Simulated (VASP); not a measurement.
# LaBi (Fm-3m) in VASP: further runs, part 2 of 2

VASP 6.6.1.

## 3. Single point, PBEsol

This run uses another cell than the first one, of 35.23 Å³/atom.

The input, INCAR:

```
SYSTEM = LaBi
PREC     = Accurate       ! precision mode
ENCUT    = 520            ! plane-wave cutoff, eV
EDIFF    = 1E-6           ! SCF threshold, eV
ISMEAR   = -1             ! smearing method
SIGMA    = 0.1            ! smearing width, eV
LREAL    = .False.        ! projectors in reciprocal space
LASPH    = .True.         ! aspherical terms in the spheres
NELM     = 80             ! most SCF steps
ALGO     = Normal         ! electronic algorithm
ISIF     = 2              ! what is computed and relaxed
LWAVE    = .False.        ! write WAVECAR
LCHARG   = .False.        ! write CHGCAR
GGA      = PS             ! functional
NBANDS   = 20             ! bands
```

The input, KPOINTS:

```
Automatic mesh
0
Gamma
  12 12 12
  0 0 0
```

The input, POSCAR:

```
LaBi
1.0
    0.0000000000      3.2782330382      3.2782330382
    3.2782330382      0.0000000000      3.2782330382
    3.2782330382      3.2782330382      0.0000000000
La Bi
1 1
Direct
    0.0000000000      0.0000000000      0.0000000000
    0.5000000000      0.5000000000      0.5000000000
```

Potentials or basis: VASP PAW PBE potentials, release 64 (La, Bi_d).

Started as:

```
$ cat potpaw_PBE.64/La/POTCAR potpaw_PBE.64/Bi_d/POTCAR > POTCAR
$ mpirun -np 1 vasp_std > vasp.out
```

OUTCAR:

```text
SYSTEM = LaBi
   PREC = Accurate
   ENCUT = 520
   EDIFF = 1E-6
   ISMEAR = -1
   LREAL = .False.
   LASPH = .True.
   NELM = 80
   ISIF = 2
   GGA = PS

 ion  position               nearest neighbor table
   1  0.000  0.000  0.000-   2 3.28   2 3.28   2 3.28   2 3.28   2 3.28   2 3.28
   2  0.500  0.500  0.500-   1 3.28   1 3.28   1 3.28   1 3.28   1 3.28   1 3.28

  LATTYP: Found a face centered cubic cell.
 ALAT       =     6.5564660764

  Lattice vectors:

 A1 = (   0.0000000000,   3.2782330382,   3.2782330382)
 A2 = (   3.2782330382,   0.0000000000,   3.2782330382)
 A3 = (   3.2782330382,   3.2782330382,   0.0000000000)

Analysis of symmetry for initial positions (statically):
=====================================================================
 Subroutine PRICEL returns:
 Original cell was already a primitive cell.

 Routine SETGRP: Setting up the symmetry group for a
 face centered cubic supercell.

 Subroutine GETGRP returns: Found 48 space group operations
 (whereof 48 operations were pure point group operations)
 out of a pool of 48 trial point group operations.

The static configuration has the point symmetry O_h .

Analysis of symmetry for dynamics (positions and initial velocities):
=====================================================================
 Subroutine PRICEL returns:
 Original cell was already a primitive cell.

 Routine SETGRP: Setting up the symmetry group for a
 face centered cubic supercell.

 Subroutine GETGRP returns: Found 48 space group operations
 (whereof 48 operations were pure point group operations)
 out of a pool of 48 trial point group operations.

The dynamic configuration has the point symmetry O_h .

 Subroutine INISYM returns: Found 48 space group operations
 (whereof 48 operations are pure point group operations),
 and found     1 'primitive' translations

[... 100 lines left out ...]
   ISIF   =      2    stress and relaxation
   ISYM   =      2    0-nonsym 1-usesym 2-fastsym
   POTIM  = 0.5000    time-step for ionic-motion
   TEBEG  =    0.0;   TEEND  =   0.0 temperature during run
   PSTRESS=    0.0 pullay stress
   NELECT =      26.0000    total number of electrons
   NUPDOWN=      -1.0000    fix difference up-down
   EMIN   =  10.00;   EMAX   =-10.00  energy-range for DOS
   EFERMI =   0.00;   METHOD = LEGACY
   ISMEAR =    -1;   SIGMA  =   0.10  broadening in eV -4-tet -1-fermi 0-gaus
   EFERMI_NEDOS =   21; number of points for ismear=-14 and -15
   IALGO  =     38    algorithm
   IMIX   =      4    mixing-type and parameters
     AMIX     =   0.40;   BMIX     =  1.00
     AMIX_MAG =   1.60;   BMIX_MAG =  1.00
  volume/ion in A,a.u.               =      35.23       237.75
  Fermi-wavevector in a.u.,A,eV,Ry     =   1.174220  2.218954 18.759611  1.378793
  Thomas-Fermi vector in A             =   2.310621
   LORBIT       =      0    0 simple, 1 ext, 2 COOP (PROOUT), +10 PAW based schemes
   GGA     = PS    functional components
   LHFCALC =     F    Hartree Fock is set to
   AEXX    =    0.0000 exact exchange contribution
   IVDW    =     0    specifies the selected vdW correction
   LEPSILON=     F    determine dielectric tensor
   LRPA    =     F    only Hartree local field effects (RPA)
 non-spin polarized calculation
  energy-cutoff  :      520.00
  volume of cell :       70.46
 maximum number of plane-waves:      1924
   NGX = 17   NGY = 17   NGZ = 17

 number of electron      25.9999995 magnetization

 Free energy of the ion-electron system (eV)
  ---------------------------------------------------
  ext. energy  EPLUGINS =         0.00000000
  ---------------------------------------------------
  free energy    TOTEN  =       -11.78391490 eV

  energy without entropy =      -11.77239738  energy(sigma->0) =      -11.77815614

 E-fermi :   6.8837     XC(G=0):  -9.7412

 val. band max:        6.8537567815   @ k =   0.0833   0.0000   0.0000
 cond. band min:       6.9288341531   @ k =   0.0833   0.0833   0.0000
 fundamental gap:      0.0750773715
 Fermi energy:         6.8836577627

 k-point     1 :       0.0000    0.0000    0.0000
  band No.  band energies     occupation
      1     -25.8280      2.00000
      2     -14.7904      2.00000
      3     -14.7904      2.00000
      4     -14.7368      2.00000
      5     -14.7368      2.00000
      6     -14.7368      2.00000
[... 541 lines left out ...]
     19       9.0597      0.00000
     20       9.0871      0.00000

 [... further k-points ...]
[... 5 lines left out ...]
  --------------------------------------------------------------------------------------
  -------------------------------------------------------------------------------------
  Total       -0.0427891     -0.0427891     -0.0427891      0.0000000      0.0000000     -0.0000000
  in kB       -0.9729582     -0.9729582     -0.9729582      0.0000000      0.0000000     -0.0000000
  external PRESSURE =      -0.9729582 kB  Pullay stress =       0.0000000 kB

 VOLUME and BASIS-vectors are now :
 -----------------------------------------------------------------------------
  energy-cutoff  :      520.00
  volume of cell :       70.46
      direct lattice vectors                 reciprocal lattice vectors
     0.000000000  3.278233038  3.278233038    -0.152521189  0.152521189  0.152521189
     3.278233038  0.000000000  3.278233038     0.152521189 -0.152521189  0.152521189
     3.278233038  3.278233038  0.000000000     0.152521189  0.152521189 -0.152521189

 POSITION                                       TOTAL-FORCE (eV/Angst)
 -----------------------------------------------------------------------------------
      0.00000      0.00000      0.00000         0.000000      0.000000      0.000000
      3.27823      3.27823      3.27823        -0.000000     -0.000000     -0.000000
 -----------------------------------------------------------------------------------
    total drift:                                0.000000      0.000000      0.000000

  FREE ENERGIE OF THE ION-ELECTRON SYSTEM (eV)
  ---------------------------------------------------
  free  energy   TOTEN  =       -11.7839148952 eV

  energy  without entropy=      -11.7723973840  energy(sigma->0) =      -11.77815614
```

Run time: 52 s. Hardware: 1 thread of Intel Xeon 6975P-C (Granite Rapids), shared host; peak memory 0.29 GiB.

Results:

* Free energy: -11.7839 eV
* Pressure: -0.1 GPa
* Band gap on the k mesh: zero (bands 13 and 14 overlap by 0.55 eV)

Caveat: the PAW data sets were made with another functional, which shifts forces and pressure a little; spin-orbit coupling is left out, which moves the levels of the heavy elements.
